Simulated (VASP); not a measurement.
# Si16TeC15 (a cell with a defect) in VASP: single point with PBE

Aim: the single point of Si16TeC15 (a cell with a defect) with PBE.

Program: VASP 6.6.1. These are calculated values, not measurements. Logs are shortened: lines on timing, memory, paths and dates and some standing lists are left out, and cuts for length are marked.

## 1. The cell of the first run

The cell holds a defect, 32 atoms: a = 7.586 Å, b = 7.586 Å, c = 7.586 Å, α = 109.47°, β = 109.47°, γ = 109.47°.

## 2. Single point, PBE

Input file INCAR:

```
SYSTEM = Si16TeC15
PREC     = Accurate       ! precision mode
ENCUT    = 520            ! plane-wave cutoff, eV
EDIFF    = 1E-6           ! SCF threshold, eV
ISMEAR   = -1             ! smearing method
SIGMA    = 0.01           ! smearing width, eV
LREAL    = Auto         
LASPH    = .True.         ! aspherical terms in the spheres
NELM     = 120            ! most SCF steps
ALGO     = Normal         ! electronic algorithm
ISIF     = 2              ! what is computed and relaxed
LWAVE    = .False.        ! write WAVECAR
LCHARG   = .False.        ! write CHGCAR
GGA      = PE             ! functional
NBANDS   = 87             ! bands
GGA_COMPAT= .False.
```

Input file KPOINTS:

```
Automatic mesh
0
Gamma
  1 1 1
  0 0 0
```

Input file POSCAR:

```
Si16TeC15
1.0
   -4.3797049987      4.3797049987     -4.3797049987
    4.3797049987      4.3797049987      4.3797049987
    4.3797049987     -4.3797049987     -4.3797049987
Si C Te
16 15 1
Direct
    0.0014701139      0.0080933323      0.7533623253
   -0.0039793120      0.2500600231      0.5063928581
   -0.0024034353      0.5062151106      0.2514892152
    0.0031360589      0.7536150092      0.0100197795
    0.2598379622      0.0102751459      0.5077933949
    0.1972343657      0.2500325985      0.2508248746
    0.2433898740      0.4919761342     -0.0047286668
    0.2574481399      0.7520111505      0.7533057862
    0.4995390097     -0.0523099357      0.2507269402
    0.4995529407      0.2499294793     -0.1034185153
    0.4995439950      0.4906859321      0.7475785960
    0.4995830758      0.7465868520      0.5062856766
    0.7416189703     -0.0058679187     -0.0045587770
    0.7394344378      0.2499664669      0.7475572846
    0.8018956939      0.5523829904      0.5532445477
    0.7557565726      0.7481656444      0.2514452103
   -0.0114631055     -0.0048776938     -0.0033876255
   -0.0041919729      0.2500514859      0.7505705174
    0.0105487350      0.5061250007      0.5076354246
    0.0033978351      0.7539173761      0.2544347286
    0.2379678518     -0.0114273955      0.7405773940
    0.2380823386      0.2502081837      0.5008501207
    0.2434489469      0.5049667479      0.2515281911
    0.2446368821      0.7390105910     -0.0034400169
    0.4995977954     -0.0115540499      0.5006404420
    0.4995549448      0.5114686523      0.0017233925
    0.4995506725      0.7466116816      0.7505725317
    0.7544676385     -0.0060686681      0.2514877334
    0.7611227642      0.2501603360      0.0021153376
    0.7610512208      0.5116438462      0.7624313434
    0.7556439399      0.7610360453      0.5076054392
    0.4996356208      0.2500444035      0.2298471247
```

Potentials or basis: VASP PAW PBE potentials, release 64 (Si, C, Te).

The run is started by

```sh
> cat potpaw_PBE.64/Si/POTCAR potpaw_PBE.64/C/POTCAR potpaw_PBE.64/Te/POTCAR > POTCAR
> mpirun -np 1 vasp_gam > vasp.out
```

OUTCAR:

```text
SYSTEM = Si16TeC15
   PREC = Accurate
   ENCUT = 520
   EDIFF = 1E-6
   ISMEAR = -1
   LREAL = Auto
   LASPH = .True.
   NELM = 120
   ISIF = 2
   GGA = PE

 ion  position               nearest neighbor table
   1  0.001  0.008  0.753-  18 1.86  31 1.87  21 1.88  17 1.91  15 2.83   7 3.00   2 3.03   6 3.11
                            12 3.11  16 3.11  13 3.11   5 3.12  14 3.12
   2  0.996  0.250  0.506-  22 1.85  18 1.85  19 1.91  28 1.91   6 2.84   7 3.03   1 3.03  14 3.08
                            15 3.10   9 3.10  16 3.11   8 3.11  11 3.12   5 3.12
   3  0.998  0.506  0.251-  20 1.86  23 1.87  29 1.88  19 1.91   6 2.83  16 3.00   4 3.03  15 3.11
                             8 3.11  12 3.11   7 3.11  14 3.12   5 3.12
   4  0.003  0.754  0.010-  30 1.85  20 1.85  17 1.91  24 1.91  15 2.84  16 3.03   3 3.03   5 3.08
                             9 3.10   6 3.10   7 3.11  13 3.11  11 3.12  14 3.12
   5  0.260  0.010  0.508-  21 1.88  25 1.90  22 1.90  20 1.94  10 2.44  14 2.97  11 2.98   4 3.08
                             6 3.11   9 3.11  12 3.12   8 3.12   2 3.12   1 3.12   3 3.12  16 3.12
   6  0.197  0.250  0.251-  22 1.82  17 1.84  23 1.84  32 2.35  13 2.83   3 2.83   2 2.84   4 3.10
                            12 3.10   1 3.11   7 3.11  11 3.11   5 3.11
   7  0.243  0.492  0.995-  18 1.86  24 1.87  26 1.88  23 1.91   9 2.83   1 3.00   2 3.03   6 3.11
                             4 3.11   8 3.11   3 3.11  11 3.12  14 3.12
   8  0.257  0.752  0.753-  27 1.86  19 1.87  21 1.88  24 1.91  15 2.83  13 3.00  12 3.03   9 3.11
                             3 3.11   2 3.11   7 3.11  11 3.12   5 3.12
   9  0.500  0.948  0.251-  25 1.82  24 1.84  28 1.84  32 2.35   7 2.83  16 2.83  12 2.84   4 3.10
                             2 3.10  13 3.11   8 3.11   5 3.11  14 3.11
  10  0.500  0.250  0.897-  29 1.88  21 1.88  26 1.88   5 2.44  14 2.44  11 2.45  32 2.53
  11  0.500  0.491  0.748-  26 1.88  22 1.90  30 1.90  27 1.93  10 2.45   5 2.98  14 2.98  12 3.08
                            15 3.11   6 3.11   8 3.12  13 3.12   2 3.12   4 3.12   7 3.12  16 3.12
  12  0.500  0.747  0.506-  25 1.85  27 1.85  31 1.91  23 1.91   9 2.84   8 3.03  13 3.03  11 3.08
                            15 3.10   6 3.10   1 3.11   3 3.11  14 3.12   5 3.12
  13  0.742  0.994  0.995-  27 1.86  17 1.87  29 1.88  28 1.91   6 2.83   8 3.00  12 3.03   9 3.11
                             1 3.11  16 3.11   4 3.11  11 3.12  14 3.12
  14  0.739  0.250  0.748-  29 1.88  25 1.90  30 1.90  18 1.94  10 2.44   5 2.97  11 2.98   2 3.08
                            15 3.11   9 3.11  12 3.12  13 3.12   4 3.12   3 3.12   1 3.12   7 3.12
  15  0.802  0.552  0.553-  30 1.82  19 1.84  31 1.84  32 2.35   8 2.83   1 2.83   4 2.84   2 3.10
                            12 3.10   3 3.11  16 3.11  11 3.11  14 3.11
  16  0.756  0.748  0.251-  20 1.86  28 1.87  26 1.88  31 1.91   9 2.83   3 3.00   4 3.03  15 3.11
                             1 3.11   2 3.11  13 3.11  11 3.12   5 3.12
  17  0.989  0.995  0.997-   6 1.84  13 1.87   4 1.91   1 1.91
  18  0.996  0.250  0.751-   2 1.85   7 1.86   1 1.86  14 1.94
  19  0.011  0.506  0.508-  15 1.84   8 1.87   2 1.91   3 1.91
  20  0.003  0.754  0.254-   4 1.85  16 1.86   3 1.86   5 1.94
  21  0.238  0.989  0.741-  10 1.88   1 1.88   8 1.88   5 1.88
  22  0.238  0.250  0.501-   6 1.82   2 1.85   5 1.90  11 1.90
[... 8 lines left out ...]
  31  0.756  0.761  0.508-  15 1.84   1 1.87  12 1.91  16 1.91
  32  0.500  0.250  0.230-   9 2.35  15 2.35   6 2.35  10 2.53

  LATTYP: Found a body centered cubic cell.
 ALAT       =     8.7594099974

  Lattice vectors:

 A1 = (  -4.3797049987,   4.3797049987,  -4.3797049987)
 A2 = (   4.3797049987,   4.3797049987,   4.3797049987)
 A3 = (   4.3797049987,  -4.3797049987,  -4.3797049987)

Analysis of symmetry for initial positions (statically):
=====================================================================
 Subroutine PRICEL returns:
 Original cell was already a primitive cell.

 Routine SETGRP: Setting up the symmetry group for a
 body centered cubic supercell.

 Subroutine GETGRP returns: Found  1 space group operations
 (whereof  1 operations were pure point group operations)
 out of a pool of 48 trial point group operations.

The static configuration has the point symmetry C_1 .

Analysis of symmetry for dynamics (positions and initial velocities):
=====================================================================
 Subroutine PRICEL returns:
 Original cell was already a primitive cell.

 Routine SETGRP: Setting up the symmetry group for a
 body centered cubic supercell.

 Subroutine GETGRP returns: Found  1 space group operations
 (whereof  1 operations were pure point group operations)
 out of a pool of 48 trial point group operations.

The dynamic configuration has the point symmetry C_1 .

 Subroutine INISYM returns: Found  1 space group operations
 (whereof  1 operations are pure point group operations),
 and found     1 'primitive' translations

----------------------------------------------------------------------------------------

                                     Primitive cell

  volume of cell :     336.0428

  direct lattice vectors                    reciprocal lattice vectors
    -4.379704999  4.379704999 -4.379704999     0.000000000  0.114162940 -0.114162940
     4.379704999  4.379704999  4.379704999     0.114162940  0.114162940  0.000000000
     4.379704999 -4.379704999 -4.379704999     0.114162940  0.000000000 -0.114162940

  length of vectors
     7.585871580  7.585871580  7.585871580     0.161450778  0.161450778  0.161450778

  position of ions in fractional coordinates (direct lattice)
     0.001470114  0.008093332  0.753362325
     0.996020688  0.250060023  0.506392858
     0.997596565  0.506215111  0.251489215
     0.003136059  0.753615009  0.010019779
     0.259837962  0.010275146  0.507793395
     0.197234366  0.250032598  0.250824875
[... 24 lines left out ...]
     0.755643940  0.761036045  0.507605439
     0.499635621  0.250044403  0.229847125

  ion indices of the primitive-cell ions
   primitive index   ion index
                 1           1
                 2           2
                 3           3
                 4           4
                 5           5
                 6           6
[... 24 lines left out ...]
                31          31
                32          32

----------------------------------------------------------------------------------------

 KPOINTS: Automatic mesh

Automatic generation of k-mesh.
 Grid dimensions read from file:
 generate k-points for:    1    1    1

 Generating k-lattice:

  Cartesian coordinates                     Fractional coordinates (reciprocal lattice)
     0.000000000  0.114162940 -0.114162940     1.000000000  0.000000000  0.000000000
     0.114162940  0.114162940  0.000000000     0.000000000  1.000000000  0.000000000
     0.114162940  0.000000000 -0.114162940     0.000000000  0.000000000  1.000000000

  Length of vectors
     0.161450778  0.161450778  0.161450778

  Shift w.r.t. Gamma in fractional coordinates (k-lattice)
     0.000000000  0.000000000  0.000000000

 Subroutine IBZKPT returns following result:
 ===========================================

 Found      1 irreducible k-points:

 Following reciprocal coordinates:
            Coordinates               Weight
  0.000000  0.000000  0.000000      1.000000
   k-points           NKPTS =      1   k-points in BZ     NKDIM =      1   number of bands    NBANDS=     87
   number of dos      NEDOS =    301   number of ions     NIONS =     32
   total plane-waves  NPLWV = 175616
   dimension x,y,z NGX =    56 NGY =   56 NGZ =   56
   dimension x,y,z NGXF=   112 NGYF=  112 NGZF=  112
   ions per type =              16  15   1
   NGX,Y,Z   is equivalent  to a cutoff of  12.27, 12.27, 12.27 a.u.
   NGXF,Y,Z  is equivalent  to a cutoff of  24.55, 24.55, 24.55 a.u.
 SYSTEM =  Si16TeC15
   PREC   = accura    normal or accurate (medium, high low for compatibility)
   ISTART =      0    job   : 0-new  1-cont  2-samecut
   ICHARG =      2    charge: 1-file 2-atom 10-const
   ISPIN  =      1    spin polarized calculation?
   LNONCOLLINEAR =      F non collinear calculations
   LSORBIT =      F    spin-orbit coupling
   LASPH  =      T    aspherical Exc in radial PAW
   ENCUT  =  520.0 eV  38.22 Ry    6.18 a.u.  14.10 14.10 14.10*2*pi/ulx,y,z
   NELM   =    120;   NELMIN=  2; NELMDL= -5     # of ELM steps
   EDIFF  = 0.1E-05   stopping-criterion for ELM
   LREAL  =      T    real-space projection
   EDIFFG = 0.1E-04   stopping-criterion for IOM
   NSW    =      0    number of steps for IOM
   IBRION =     -1    ionic relax: 0-MD 1-quasi-New 2-CG
   NFREE  =      0    steps in history (QN), initial steepest desc. (CG)
   ISIF   =      2    stress and relaxation
   ISYM   =      2    0-nonsym 1-usesym 2-fastsym
   POTIM  = 0.5000    time-step for ionic-motion
   TEBEG  =    0.0;   TEEND  =   0.0 temperature during run
   PSTRESS=    0.0 pullay stress
   NELECT =     130.0000    total number of electrons
   NUPDOWN=      -1.0000    fix difference up-down
   EMIN   =  10.00;   EMAX   =-10.00  energy-range for DOS
   EFERMI =   0.00;   METHOD = LEGACY
   ISMEAR =    -1;   SIGMA  =   0.01  broadening in eV -4-tet -1-fermi 0-gaus
   EFERMI_NEDOS =   21; number of points for ismear=-14 and -15
   IALGO  =     38    algorithm
   IMIX   =      4    mixing-type and parameters
     AMIX     =   0.40;   BMIX     =  1.00
     AMIX_MAG =   1.60;   BMIX_MAG =  1.00
  volume/ion in A,a.u.               =      10.50        70.87
  Fermi-wavevector in a.u.,A,eV,Ry     =   1.192864  2.254187 19.360078  1.422926
  Thomas-Fermi vector in A             =   2.328892
   LORBIT       =      0    0 simple, 1 ext, 2 COOP (PROOUT), +10 PAW based schemes
   GGA     = PE    functional components
   LHFCALC =     F    Hartree Fock is set to
   AEXX    =    0.0000 exact exchange contribution
   IVDW    =     0    specifies the selected vdW correction
   LEPSILON=     F    determine dielectric tensor
   LRPA    =     F    only Hartree local field effects (RPA)
 non-spin polarized calculation
  energy-cutoff  :      520.00
  volume of cell :      336.04
 maximum number of plane-waves:      4475
   NGX = 29   NGY = 29   NGZ = 29

 number of electron     130.0000001 magnetization

 Free energy of the ion-electron system (eV)
  ---------------------------------------------------
  ext. energy  EPLUGINS =         0.00000000
  ---------------------------------------------------
  free energy    TOTEN  =      -225.25475690 eV

  energy without entropy =     -225.25475690  energy(sigma->0) =     -225.25475690

 E-fermi :   9.4005     XC(G=0): -11.4500

 val. band max:        9.1225273735   @ k =   0.0000   0.0000   0.0000
 cond. band min:      10.2050894628   @ k =   0.0000   0.0000   0.0000
 fundamental gap:      1.0825620893
 Fermi energy:         9.4005154439

 k-point     1 :       0.0000    0.0000    0.0000
  band No.  band energies     occupation
      1      -6.9584      2.00000
      2      -4.3429      2.00000
      3      -4.1214      2.00000
      4      -4.1166      2.00000
      5      -3.9770      2.00000
      6      -3.9742      2.00000
[... 69 lines left out ...]
     76      13.8697      0.00000
     77      13.9131      0.00000
 [bands above 77 left out]

------------------------ aborting loop because EDIFF is reached ----------------------------------------

  FORCE on cell =-STRESS in cart. coord.  units (eV):
  Direction    XX          YY          ZZ          XY          YZ          ZX
  --------------------------------------------------------------------------------------
  -------------------------------------------------------------------------------------
  Total       31.0243190     30.9913135     30.9992636     -0.6321154      0.6781366     -0.6471498
  in kB      147.9170616    147.7596990    147.7976031     -3.0137856      3.2332049     -3.0854664
  external PRESSURE =     147.8247879 kB  Pullay stress =       0.0000000 kB

 VOLUME and BASIS-vectors are now :
 -----------------------------------------------------------------------------
  energy-cutoff  :      520.00
  volume of cell :      336.04
      direct lattice vectors                 reciprocal lattice vectors
    -4.379704999  4.379704999 -4.379704999     0.000000000  0.114162940 -0.114162940
     4.379704999  4.379704999  4.379704999     0.114162940  0.114162940  0.000000000
     4.379704999 -4.379704999 -4.379704999     0.114162940  0.000000000 -0.114162940

 POSITION                                       TOTAL-FORCE (eV/Angst)
 -----------------------------------------------------------------------------------
      3.32851     -3.25762     -3.27050        -0.198191     -0.650733     -0.332427
     -1.04924      3.23961     -5.48494        -0.255508      0.251025      0.708892
     -1.05066      5.48480     -3.25355        -0.205915     -0.326337     -0.654254
      3.33076      3.27046      3.24299        -0.258322      0.709941      0.259580
      1.13097     -1.04097     -3.31700        -0.998108     -0.873756      1.014404
      1.32978      0.86036     -0.86730         0.504571     -0.498506      1.066833
[... 24 lines left out ...]
      2.24678      4.41945     -2.19955        -0.088007     -0.184334      0.172765
     -0.08647      2.27671     -2.09980        -0.373487      0.387325      0.395511
 -----------------------------------------------------------------------------------
    total drift:                               -0.031672      0.036603      0.035296

  FREE ENERGIE OF THE ION-ELECTRON SYSTEM (eV)
  ---------------------------------------------------
  free  energy   TOTEN  =      -225.2547568986 eV

  energy  without entropy=     -225.2547568986  energy(sigma->0) =     -225.25475690
```

Run time: 2.8 min. Hardware: 1 thread of Intel Xeon 8481C, shared host; peak memory 0.4 GiB.

What came out:

* Free energy: -225.2548 eV
* Pressure: 14.8 GPa
* Largest force: 2.693 eV/Å
* Band gap on the k mesh: 1.08 eV

Forces on the atoms (eV/Å):
```
Si  -0.198 -0.651 -0.332
Si  -0.256  0.251  0.709
Si  -0.206 -0.326 -0.654
Si  -0.258  0.710  0.260
Si  -0.998 -0.874  1.014
Si   0.505 -0.499  1.067
Si   0.641  0.212 -0.351
Si   0.338 -0.641  0.195
Si  -1.076 -0.502 -0.506
Si   1.585 -1.539 -1.541
Si   0.830  0.960  0.955
Si  -0.713  0.242  0.248
Si   0.331  0.199 -0.645
Si  -0.993  1.015 -0.864
Si   0.506  1.067 -0.504
Si   0.641 -0.353  0.214
C   -0.169  0.089 -0.186
C   -0.006 -0.002  0.084
C   -0.168 -0.185  0.093
C   -0.007  0.081 -0.004
C   -0.123  0.838  0.107
C   -0.039  0.042 -1.034
C   -0.090  0.172 -0.183
C    0.190  0.083  0.175
C    1.045  0.040  0.040
C   -0.806  0.106  0.101
C   -0.075  0.014  0.011
C    0.190  0.174  0.085
C   -0.119  0.103  0.832
C   -0.040 -1.029  0.046
C   -0.088 -0.184  0.173
Te  -0.373  0.387  0.396
```

Stress tensor (GPa, compression positive):
```
14.79 -0.30 -0.31
-0.30 14.78  0.32
-0.31  0.32 14.78
```

Caveat: the k points lie up to 1.01 Å⁻¹ apart, too coarse for converged energies, forces and pressures; spin-orbit coupling is left out, which moves the levels of the heavy elements.
